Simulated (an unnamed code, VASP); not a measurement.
## AgCl in two plane-wave programs

Wanted: the spread between two codes on one cell, functional and k mesh. The cell comes out of the VASP series on this material, whose earlier steps may have relaxed, scaled or displaced it; both programs get it as it stands.

Method: plane waves, with VASP 6.6.1 beside it; single point at LDA, band structure at LDA, spin-orbit coupling and band structure at LDA, in the unnamed code.

## Step 1: Set-up

It takes space group Pm-3m (No. 221, cubic). Conventional cell: a = 3.434 Å, b = 3.434 Å, c = 3.434 Å, α = 90.00°, β = 90.00°, γ = 90.00°. Nearest to Ag lie 8 Cl at 2.97 Å. Nearest to Cl lie 8 Ag at 2.97 Å. Farther neighbours and most contacts between anions are not listed.

## Step 2: unnamed code: single point, LDA

The unnamed code runs on its default PAW (the set named soft_2) files.

With cell and atoms fixed, the geometry can't cause a difference; cores, projectors, grids and the points listed under the comparison can.

Input file input.yaml:

```yaml
crystal:
  lattice:
    - [3.433973, 0.0, 0.0]
    - [0.0, 3.433973, 0.0]
    - [0.0, 0.0, 3.433973]
  atoms:
    - { symbol: Ag, position: [0.0, 0.0, 0.0] }
    - { symbol: Cl, position: [0.5, 0.5, 0.5] }
hamiltonian:
  xc: lda
  pseudopotentials: { kind: paw }
kpoints:
  mp_grid: { grid: [8, 8, 8] }
scf:
  occupations: { method: gaussian, width: 0.02 }
  n_extra_bands: 4
output:
  forces: true
  stress: true
  eigenvalues: true
  write_density: true
  write_potential: true
  elf: true
  volumetric_format: npy
```

Started as:

```
> dft run input.yaml --threads 2 --pin off --max-ram 4608MiB --backend cpu --events-out ev --progress --plain --runs-dir out
```

Numbers of over 12 decimals in the logs are rounded to 6 here.

The program printed:

```text
scf.n_extra_bands = 4 over 13 filled bands (N_el = 26.0): the run solves 17 bands
Engine: dft, x86_64-unknown-linux-gnu
Pseudopotentials: kind: paw
Pseudopotential: Ag, paw, valence charge 19, recommended cutoff 420 eV (normal), Ag.paw
Pseudopotential: Cl, paw, valence charge 7, recommended cutoff 420 eV (normal), Cl.paw
Functional definition: SPW92
  exchange = slater_x
  correlation = pw_c
Crystal: 2 atoms, lattice volume = 40.494 Å³
Basis set: ecut = 420 eV, 751 PW (Γ)
Bands: 17, of which v1, the nominal top of the filled ones, is band 13 counted from 1 (12 counted from 0)
Symmetry: 48 space group operations
Space group: Pm-3m (ITA 221), of the structure as read, at distance tolerance 3.4e-5 Å
k-points: 35 of 512
Non-local potential: Ag, projectors of the file, l = 0: 3, l = 1: 2, l = 2: 2, l = 3: 1
Non-local potential: Cl, projectors of the file, l = 0: 2, l = 1: 2, l = 2: 2
PAW form: soft (Blöchl's): semilocal exchange-correlation on the pseudo side does not see the compensation charge
PAW frozen core: Ag, regenerated for the run's functional, and the local potential with it (the file was generated under x = pbe(κ = 0.804, μ = 0.219515), c = pbe(β = 0.066725))
PAW frozen core: Cl, regenerated for the run's functional, and the local potential with it (the file was generated under x = pbe(κ = 0.804, μ = 0.219515), c = pbe(β = 0.066725))
PAW one-centre angular grid: Ag, 590 points (default); XC on 64 Gauss nodes
PAW one-centre angular grid: Cl, 110 points (default); XC on 64 Gauss nodes
Initial density: superposition of atomic densities (neutral atoms: chi_scale 0, normalization atom), corrected by the library's trained network
Initial wavefunctions: pseudopotential atomic-orbital guess
Functional: x = slater, c = lda
SCF iter   1: F=—  HF=-8502.544682 eV  |F-HF|=—  |Δ(HF+E_count)|=         —  Δρ=1.10e-2  dr2=4.64e-2  ethr=1.77e-3  ⟨swp⟩=5.1  Hψ=2843  notcnv=0
preconditioner: auto → none  [insulator: Δε(μ)=0.142 eV  Ē_g=10.791 eV  σ=0.020 eV  W_gap=1.00  n_scr=6 (ndim 8)  ℏωp=24.8 eV  f_vac=0.000  D(μ)=0.00/eV (n_scr^D=0)  ε∞_Penn≈6.3]
SCF iter   2: F=—  HF=-8502.530621 eV  |F-HF|=—  |Δ(HF+E_count)|=   1.41e-2  Δρ=4.17e-3  dr2=3.00e-3  ethr=1.78e-4  ⟨swp⟩=2.2  Hψ=1280  notcnv=0
SCF iter   3: F=—  HF=-8502.529653 eV  |F-HF|=—  |Δ(HF+E_count)|=   9.68e-4  Δρ=1.79e-3  dr2=6.31e-4  ethr=1.15e-5  ⟨swp⟩=2.2  Hψ=1072  notcnv=0
SCF iter   4: F=—  HF=-8502.529523 eV  |F-HF|=—  |Δ(HF+E_count)|=   1.30e-4  Δρ=8.14e-4  dr2=2.72e-4  ethr=2.43e-6  ⟨swp⟩=2.0  Hψ=903  notcnv=0
SCF iter   5: F=—  HF=-8502.529436 eV  |F-HF|=—  |Δ(HF+E_count)|=   8.73e-5  Δρ=1.17e-4  dr2=5.18e-6  ethr=1.05e-6  ⟨swp⟩=2.4  Hψ=774  notcnv=0
SCF iter   6: F=—  HF=-8502.529431 eV  |F-HF|=—  |Δ(HF+E_count)|=   4.22e-6  Δρ=1.07e-5  dr2=3.50e-8  ethr=3.85e-10  ⟨swp⟩=6.7  Hψ=3991  notcnv=0
SCF iter   7: F=-8502.529431 eV  HF=-8502.529431 eV  |F-HF|=4.55e-11  |Δ(HF+E_count)|=   6.85e-9  Δρ=4.77e-7  dr2=6.83e-11  ethr=1.35e-10  ⟨swp⟩=5.1  Hψ=3223  notcnv=0
SCF 1 converged in 7 iterations: F = -8502.529431 eV  dr2 = 6.83e-11
  greatest PAW one-centre occupation: 1.002 electrons in one spin orbital (limit 2), on the Ag atom at site 0 (counted from 0), in its partial waves of l = 0
SCF converged after 7 iterations
Free energy (F): -8502.529431 eV
Harris-Foulkes:  -8502.529431 eV  (|F-HF|=4.55e-11)
Internal energy: -8502.529431 eV  (E = F + TS)
E sigma→0 (E₀):  -8502.529431 eV
Fermi energy:    8.257933 eV
--- Per-component energies (eV) ---
  E_band       = -349.891722
  E_kinetic    = 686.935273
  E_local      = -3090.246352  (includes V_loc(G=0)·N_el)
  E_nonlocal   = 120.910899
  E_hartree    = 1350.314457
  E_xc         = -286.407999
  E_vxc        = -351.881792  (∫ρ·V_xc dr)
  E_paw        = -4398.695155  (= ΣΔE_a)
  E_vpaw       = -416.238644  (= ΣTr[D̂ρ^β])
  E_aug_tail   = 0.000362  (compensation charges beyond the density's cutoff)
  E_ewald      = -2886.256214
  E_core_change = 0.915299  (= ΣΔE_core)
  E_smearing   = -0.000000  (= −TS)
  E_closure    = 0.000000  (closes the sum)
  Σ components = -8502.529431   (vs F -8502.529431, Δ=0.00e0)
--- Forces (eV/Å), atoms counted from 1 ---
  atom   1  Ag    -0.00000000    -0.00000000     0.00000000
  atom   2  Cl     0.00000000    -0.00000000     0.00000000
  max |Σ_I F_I| component: 7.26e-30 eV/Å
--- Stress (GPa, compression-positive) ---
       -7.581999      -0.000000       0.000000
        0.000000      -7.581999       0.000000
        0.000000       0.000000      -7.581999
  P = ⅓ Tr σ = -7.5820 GPa (-75.820 kbar)
--- Band table (eV; the first three rows and the last of 35) ---
  k-point 0: bands = [... 9 lower, 6.2730, 6.6028, 6.6028, 6.6028, 8.3943, 17.2898, 17.2898, 21.4624]
  k-point 1: bands = [... 9 lower, 6.1194, 6.2804, 7.0161, 7.0161, 9.1777, 17.2837, 17.3014, 20.5677]
  k-point 2: bands = [... 9 lower, 6.1831, 6.2986, 7.5438, 7.5438, 10.3705, 16.4840, 17.2674, 19.1987]
  k-point 34: bands = [... 9 lower, 6.6005, 7.9304, 7.9304, 7.9304, 12.6282, 12.6282, 12.6282, 14.5162]
```

Wall time 2.2 s (2 threads of AMD EPYC 7B13 (Zen 3), shared host); peak memory 0.35 GiB; 2.9 s of CPU time.

The run ends at a pressure of -7.58 GPa.

## Step 3: VASP: single point, LDA

The same cell, functional (in two slightly different forms), mesh and smearing now go to VASP, with its own data sets and cutoff.

Lines of VASP's logs that name or quote its potential files are left out.

Input file INCAR:

```
SYSTEM = AgCl
PREC = Accurate
ENCUT = 400
EDIFF = 1E-08
NELM = 100
ISMEAR = 0
SIGMA = 0.02
LREAL = .FALSE.
ALGO = Normal
GGA = CA
NBANDS = 15
LASPH = .TRUE.
LORBIT = 11
LWAVE = .FALSE.
LCHARG = .FALSE.
KPAR = 4
```

Input file POSCAR:

```
AgCl
1.0
    3.4339730000      0.0000000000      0.0000000000
    0.0000000000      3.4339730000      0.0000000000
    0.0000000000      0.0000000000      3.4339730000
Ag Cl
1 1
Direct
    0.0000000000      0.0000000000      0.0000000000
    0.5000000000      0.5000000000      0.5000000000
```

Input file KPOINTS:

```
Automatic mesh
0
Gamma
8 8 8
0 0 0
```

Input file KPOINTS_OPT:

```
points round the band edges
26
Reciprocal
  0.5000000000   0.0000000000   0.0000000000 1
  0.0000000000   0.0000000000   0.0000000000 1
  0.4956277298   0.0000000000   0.0000000000 1
  0.5043722702   0.0000000000   0.0000000000 1
  0.5000000000  -0.0043722702   0.0000000000 1
  0.5000000000   0.0043722702   0.0000000000 1
  0.5000000000   0.0000000000  -0.0043722702 1
  0.5000000000   0.0000000000   0.0043722702 1
  0.4836039867   0.0000000000   0.0000000000 1
  0.5163960133   0.0000000000   0.0000000000 1
  0.5000000000  -0.0163960133   0.0000000000 1
  0.5000000000   0.0163960133   0.0000000000 1
  0.5000000000   0.0000000000  -0.0163960133 1
  0.5000000000   0.0000000000   0.0163960133 1
 -0.0043722702   0.0000000000   0.0000000000 1
  0.0043722702   0.0000000000   0.0000000000 1
  0.0000000000  -0.0043722702   0.0000000000 1
  0.0000000000   0.0043722702   0.0000000000 1
  0.0000000000   0.0000000000  -0.0043722702 1
  0.0000000000   0.0000000000   0.0043722702 1
 -0.0163960133   0.0000000000   0.0000000000 1
  0.0163960133   0.0000000000   0.0000000000 1
  0.0000000000  -0.0163960133   0.0000000000 1
  0.0000000000   0.0163960133   0.0000000000 1
  0.0000000000   0.0000000000  -0.0163960133 1
  0.0000000000   0.0000000000   0.0163960133 1
```

PAW data sets: Ag and Cl (LDA family, release 64).

Started as:

```
> mpirun -np 4 vasp_std
```

The program printed:

```text
[banner, memory and clock lines left out]
running    4 mpi-ranks, on    1 nodes
 distrk:  each k-point on    1 cores,    4 groups
 distr:  one band on    1 cores,    1 groups

 POSCAR found type information on POSCAR AgCl
 POSCAR found :  2 types and       2 ions
 LDA part: xc-table for (Slater(with rela. corr.)+CA(PZ))
 , standard interpolation
 POSCAR, INCAR and KPOINTS ok, starting setup
 FFT: planning ... GRIDC
 FFT: planning ... GRID_SOFT
 FFT: planning ... GRID
 WAVECAR not read
 entering main loop
       N       E                     dE             d eps       ncg     rms          rms(c)
DAV:   1     0.827204025208E+02    0.82720E+02   -0.74735E+03  1090   0.876E+02
DAV:   2    -0.389354333476E+01   -0.86614E+02   -0.78367E+02  1281   0.205E+02
DAV:   3    -0.665680196080E+01   -0.27633E+01   -0.27566E+01  1225   0.395E+01
DAV:   4    -0.667377813408E+01   -0.16976E-01   -0.16975E-01  1344   0.342E+00
DAV:   5    -0.667397215676E+01   -0.19402E-03   -0.19402E-03  1260   0.356E-01    0.559E+00
DAV:   6    -0.641339498858E+01    0.26058E+00   -0.44090E-01  1261   0.949E+00    0.388E+00
DAV:   7    -0.640370713549E+01    0.96879E-02   -0.10046E-01  1085   0.223E+00    0.202E+00
DAV:   8    -0.639809902107E+01    0.56081E-02   -0.79036E-03  1225   0.815E-01    0.331E-01
DAV:   9    -0.639772645707E+01    0.37256E-03   -0.49723E-04  1274   0.382E-01    0.672E-02
DAV:  10    -0.639773827277E+01   -0.11816E-04   -0.80245E-05  1225   0.808E-02    0.287E-02
DAV:  11    -0.639773800467E+01    0.26809E-06   -0.98729E-07  1323   0.959E-03    0.283E-03
DAV:  12    -0.639773800078E+01    0.38981E-08   -0.51341E-08  1324   0.340E-03
   1 F= -.63977380E+01 E0= -.63977380E+01  d E =-.617833E-12
 Start KPOINTS_OPT (optional k-point list driver)
k-point batch [1-26\26]
       N       E                     dE             ncg
DAV:   1     0.279691404188E+04   -0.35762E+04      804
DAV:   2     0.500805354239E+03   -0.22961E+04      948
DAV:   3     0.430392018795E+03   -0.70413E+02      927
DAV:   4     0.429989642117E+03   -0.40238E+00      990
DAV:   5     0.429984585340E+03   -0.50568E-02      920
DAV:   6     0.429984501871E+03   -0.83469E-04      997
DAV:   7     0.429984500317E+03   -0.15538E-05      927
DAV:   8     0.429984500289E+03   -0.28221E-07      941
DAV:   9     0.429984500286E+03   -0.28513E-08      705
```

From OUTCAR (step 3):

```text
ion  position               nearest neighbor table
   1  0.000  0.000  0.000-   2 2.97   2 2.97   2 2.97   2 2.97   2 2.97   2 2.97   2 2.97   2 2.97

  LATTYP: Found a simple cubic cell.
 ALAT       =     3.4339730000

 Subroutine GETGRP returns: Found 48 space group operations
 (whereof 48 operations were pure point group operations)

The static configuration has the point symmetry O_h .

 Found     35 irreducible k-points:

   k-points           NKPTS =     35   k-points in BZ     NKDIM =     35   number of bands    NBANDS=     15

   dimension x,y,z NGX =    24 NGY =   24 NGZ =   24
   dimension x,y,z NGXF=    48 NGYF=   48 NGZF=   48

   ENCUT  =  400.0 eV  29.40 Ry    5.42 a.u.   5.60  5.60  5.60*2*pi/ulx,y,z

   NELECT =      18.0000    total number of electrons

 k-points in reciprocal lattice and weights: Automatic mesh
   0.00000000  0.00000000  0.00000000       0.002
   0.12500000  0.00000000  0.00000000       0.012
   0.25000000  0.00000000  0.00000000       0.012
   0.37500000  0.00000000  0.00000000       0.012
   0.50000000  0.00000000  0.00000000       0.006
   0.12500000  0.12500000  0.00000000       0.023
   0.25000000  0.12500000  0.00000000       0.047
   0.37500000  0.12500000  0.00000000       0.047
   0.50000000  0.12500000  0.00000000       0.023
[...]
0.50000000  0.50000000  0.37500000       0.012
   0.50000000  0.50000000  0.50000000       0.002

 average (electrostatic) potential at core
       1 -73.4116       2 -94.7672

 E-fermi :   3.7655

 k-point     1 :       0.0000    0.0000    0.0000
  band No.  band energies     occupation
    ...
      5       1.8213      2.00000
      6       1.8213      2.00000
      7       2.1646      2.00000
      8       2.1646      2.00000
      9       2.1646      2.00000
     10       3.9823      0.00000
     11      12.9649      0.00000
     12      12.9649      0.00000
     13      17.0127      0.00000
     14      17.0127      0.00000
    ...

 k-point     2 :       0.1250    0.0000    0.0000
  band No.  band energies     occupation
    ...
      5       1.4688      2.00000
      6       1.6799      2.00000
      7       1.8288      2.00000
      8       2.5742      2.00000
      9       2.5742      2.00000
     10       4.7609      0.00000
     11      12.9546      0.00000
     12      12.9606      0.00000
     13      16.2072      0.00000
     14      16.2072      0.00000
    ...

 k-point     3 :       0.2500    0.0000    0.0000
  band No.  band energies     occupation
    ...
      5       1.0899      2.00000
      6       1.7356      2.00000
      7       1.8470      2.00000
      8       3.1021      2.00000
      9       3.1021      2.00000
     10       5.9516      0.00000
     11      12.0812      0.00000
     12      12.9486      0.00000
     13      14.8683      0.00000
     14      14.8683      0.00000
    ...

  Total       -1.9712360     -1.9712360     -1.9712360      0.0000000     -0.0000000      0.0000000
  in kB      -77.9935308    -77.9935308    -77.9935308      0.0000000     -0.0000000      0.0000000
  external PRESSURE =     -77.9935308 kB  Pullay stress =       0.0000000 kB

  energy-cutoff  :      400.00
  volume of cell :       40.49
      direct lattice vectors                 reciprocal lattice vectors
     3.433973000  0.000000000  0.000000000     0.291207881  0.000000000  0.000000000
     0.000000000  3.433973000  0.000000000     0.000000000  0.291207881  0.000000000
     0.000000000  0.000000000  3.433973000     0.000000000  0.000000000  0.291207881

 POSITION                                       TOTAL-FORCE (eV/Angst)
 -----------------------------------------------------------------------------------
      0.00000      0.00000      0.00000         0.000000      0.000000      0.000000
      1.71699      1.71699      1.71699         0.000000      0.000000      0.000000
 -----------------------------------------------------------------------------------
    total drift:                                0.000000      0.000000     -0.000000

  FREE ENERGIE OF THE ION-ELECTRON SYSTEM (eV)
  ---------------------------------------------------
  free  energy   TOTEN  =        -6.3977380008 eV

  energy  without entropy=       -6.3977380008  energy(sigma->0) =       -6.39773800

 total charge
# of ion       s       p       d       tot
------------------------------------------
    1        0.179   0.122   9.330   9.632
    2        1.607   3.416   0.000   5.023
--------------------------------------------------
tot          1.787   3.539   9.330  14.655

[... 3 further parts left out ...]
```

The gap is read on the k-mesh alone, so it is an upper bound where the band edges lie off the mesh.

## Step 4: Differences

Known differences besides the PAW data sets themselves: the two LDA forms differ slightly; the data sets hold 26 valence electrons in the unnamed code (default PAW (the set named soft_2) files) and 18 in VASP; the cutoff is 420 eV in the unnamed code and 400 eV in VASP; the unnamed code makes its cores anew for this functional, VASP keeps those of its LDA data sets. Total energies have different zeros and are not compared.

Compared:

```csv
quantity,unnamed code,VASP,difference
pressure (GPa),-7.58,-7.80,+0.22
gap on the k mesh (eV),0.275,0.304,-0.029
```

## Step 5: VASP: band structure, LDA, spin-orbit coupling

Levels along a path test the potential and the projectors away from the mesh points.

Input file INCAR:

```
SYSTEM = AgCl
PREC = Accurate
ENCUT = 400
EDIFF = 1E-06
NELM = 100
ISMEAR = 0
SIGMA = 0.02
LREAL = .FALSE.
ALGO = Normal
GGA = CA
LNONCOLLINEAR = .TRUE.
MAGMOM = 0 0 0 0 0 0
NBANDS = 30
GGA_COMPAT = .FALSE.
LASPH = .TRUE.
LSORBIT = .TRUE.
LMAXMIX = 4
LORBIT = 11
LWAVE = .FALSE.
LCHARG = .FALSE.
KPAR = 4
ISIF = 2
```

POSCAR is that of step 3.

KPOINTS is that of step 3.

Input file KPOINTS_OPT:

```
Line mode
16
Line-mode
Reciprocal
  0.00000000   0.00000000   0.00000000 GAMMA
  0.00000000   0.50000000   0.00000000 X

  0.00000000   0.50000000   0.00000000 X
  0.50000000   0.50000000   0.00000000 M

  0.50000000   0.50000000   0.00000000 M
  0.00000000   0.00000000   0.00000000 GAMMA

  0.00000000   0.00000000   0.00000000 GAMMA
  0.50000000   0.50000000   0.50000000 R

  0.50000000   0.50000000   0.50000000 R
  0.00000000   0.50000000   0.00000000 X

  0.50000000   0.50000000   0.00000000 M
  0.50000000   0.50000000   0.50000000 R
```

Started as:

```
> mpirun -np 4 vasp_ncl
```

The program printed:

```text
[... set-up lines as in an earlier step ...]
 entering main loop
       N       E                     dE             d eps       ncg     rms          rms(c)
DAV:   1     0.999672248786E+02    0.99967E+02   -0.73359E+03  2132   0.892E+02
DAV:   2    -0.151714751972E+01   -0.10148E+03   -0.94927E+02  2370   0.230E+02
DAV:   3    -0.665155238203E+01   -0.51344E+01   -0.50914E+01  2490   0.524E+01
DAV:   4    -0.669611955153E+01   -0.44567E-01   -0.44548E-01  2354   0.544E+00
[...]
DAV:  10    -0.641941945587E+01    0.37383E-04   -0.16773E-04  2376   0.148E-01    0.722E-02
DAV:  11    -0.641942864680E+01   -0.91909E-05   -0.53504E-05  2334   0.692E-02    0.245E-02
DAV:  12    -0.641942824823E+01    0.39857E-06   -0.45290E-06  2318   0.350E-02
   1 F= -.64194282E+01 E0= -.64194282E+01  d E =-.627516E-14  mag=     0.0000    -0.0000    -0.0000
 Start KPOINTS_OPT (optional k-point list driver)
k-point batch [1-35\96]
       N       E                     dE             ncg
DAV:   1     0.379546669381E+04   -0.84724E+04     2164
DAV:   2     0.286750423026E+03   -0.35087E+04     2370
DAV:   3     0.116648995726E+03   -0.17010E+03     2488
DAV:   4     0.115277472246E+03   -0.13715E+01     2346
DAV:   5     0.115259700382E+03   -0.17772E-01     2472
DAV:   6     0.115259388467E+03   -0.31191E-03     2374
DAV:   7     0.115259382112E+03   -0.63552E-05     2446
DAV:   8     0.115259381977E+03   -0.13484E-06     1682
[...]
k-point batch [71-96\96]
       N       E                     dE             ncg
DAV:   1     0.881069772074E+04   -0.12425E+05     1616
DAV:   2     0.632102908079E+04   -0.24897E+04     1768
DAV:   3     0.620498171960E+04   -0.11605E+03     1798
DAV:   4     0.620405514788E+04   -0.92657E+00     1740
DAV:   5     0.620404347117E+04   -0.11677E-01     1836
DAV:   6     0.620404327238E+04   -0.19879E-03     1776
DAV:   7     0.620404326849E+04   -0.38913E-05     1738
DAV:   8     0.620404326836E+04   -0.12024E-06     1190
```

Hardware: 4 MPI ranks of Intel Xeon Platinum 8488C (Sapphire Rapids), shared host.

From OUTCAR (step 5):

```text
  Total       -1.9828028     -1.9828028     -1.9828028      0.0000000      0.0000000      0.0000000
  in kB      -78.4511788    -78.4511788    -78.4511788      0.0000000      0.0000000      0.0000000
  external PRESSURE =     -78.4511788 kB  Pullay stress =       0.0000000 kB

 POSITION                                       TOTAL-FORCE (eV/Angst)
 -----------------------------------------------------------------------------------
      0.00000      0.00000      0.00000         0.000000      0.000000      0.000000
      1.71699      1.71699      1.71699         0.000000      0.000000      0.000000
 -----------------------------------------------------------------------------------
    total drift:                                0.000000     -0.000000     -0.000000

  FREE ENERGIE OF THE ION-ELECTRON SYSTEM (eV)
  ---------------------------------------------------
  free  energy   TOTEN  =        -6.4194282482 eV

  energy  without entropy=       -6.4194282482  energy(sigma->0) =       -6.41942825

 magnetization (x)
# of ion       s       p       d       tot
------------------------------------------
    1       -0.000   0.000   0.000  -0.000
    2        0.000   0.000   0.000   0.000
--------------------------------------------------
tot         -0.000   0.000   0.000  -0.000

 magnetization (y)
# of ion       s       p       d       tot
------------------------------------------
    1        0.000   0.000   0.000   0.000
    2        0.000   0.000   0.000   0.000
--------------------------------------------------
tot          0.000   0.000   0.000   0.000

 magnetization (z)
# of ion       s       p       d       tot
------------------------------------------
    1       -0.000  -0.000  -0.000  -0.000
    2        0.000   0.000   0.000   0.000
--------------------------------------------------
tot         -0.000  -0.000  -0.000  -0.000

[... 1 part as in an earlier step ...]

[... 2 further parts left out ...]
[key lines of the parts left out:]
E-fermi :   3.8880
```

The run ends at a pressure of -7.85 GPa.

(Part 1 of 2 ends here.)

[Lines on the potential files, build, host, timing and source positions are cut from VASP's logs without a mark.]

[Logs are printed without paths, hosts, clocks, repeated set-up lines and the standing remarks that a program may print on its own settings, such as how far it seeks lower states.]

[Hosts, paths, dates, database ids (printed as entryN), source tags and the programs' standing remarks are cut or masked in the printed files.]
